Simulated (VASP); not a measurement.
Input of a VASP 6.6.1 run:

File POSCAR:

```
LaZn
1.0
    3.7582146400      0.0000000000      0.0000000000
    0.0000000000      3.7582146400      0.0000000000
    0.0000000000      0.0000000000      3.7582146400
La Zn
1 1
Direct
    0.5000000000      0.5000000000      0.5000000000
    0.0000000000      0.0000000000      0.0000000000
```

Contents of INCAR.step1:

```
SYSTEM = LaZn
  PREC = Accurate
  ENCUT = 520
  ISMEAR = -1
  SIGMA = 0.1
  LREAL = .FALSE.
  LASPH = .TRUE.
  NELM = 100
  GGA = PE
  ALGO = Normal
  EDIFF = 1E-4
  LWAVE = .TRUE.
  LCHARG = .FALSE.
```

The input INCAR.step2:

```
SYSTEM = LaZn
  PREC = Accurate
  ENCUT = 520
  EDIFF = 1E-6
  ISMEAR = -1
  SIGMA = 0.1
  LREAL = .FALSE.
  LASPH = .TRUE.
  NELM = 100
  ALGO = Normal
  ISIF = 2
  LWAVE = .FALSE.
  LCHARG = .FALSE.
  METAGGA = R2SCAN
  LMIXTAU = .TRUE.
  IBRION = 2
  NSW = 50
  EDIFFG = -0.01
  ISTART = 1
```

Contents of KPOINTS:

```
Automatic mesh
0
G
  9 9 9
  0 0 0
```

Potentials or basis: VASP PAW PBE potentials, release 64 (La, Zn).

Command:

```console
$ cat potpaw_PBE.64/La/POTCAR potpaw_PBE.64/Zn/POTCAR > POTCAR
$ cp INCAR.step1 INCAR
$ mpirun -np 1 vasp_std > vasp.out
$ cp INCAR.step2 INCAR
$ mpirun -np 1 vasp_std > vasp.out
```

Problem. Predict the band gap on the k mesh.

Solution. Zero (an odd number of electrons rules out a gap without spin polarisation).

Final structure:
```
La Zn
1.0
     3.75821    0.00000    0.00000
     0.00000    3.75821    0.00000
     0.00000    0.00000    3.75821
La Zn
1 1
Direct
  0.50000 0.50000 0.50000
  0.00000 0.00000 0.00000
```

Caveat: the relaxation stopped at its first step, so nothing moved; spin-orbit coupling is left out, which moves the levels of the heavy elements.

Run time: the r2SCAN relaxation behind this (2 atoms in its input) took 69 s on one MPI rank of Intel Xeon 6975P-C (Granite Rapids). The host was shared, so the time is rough.
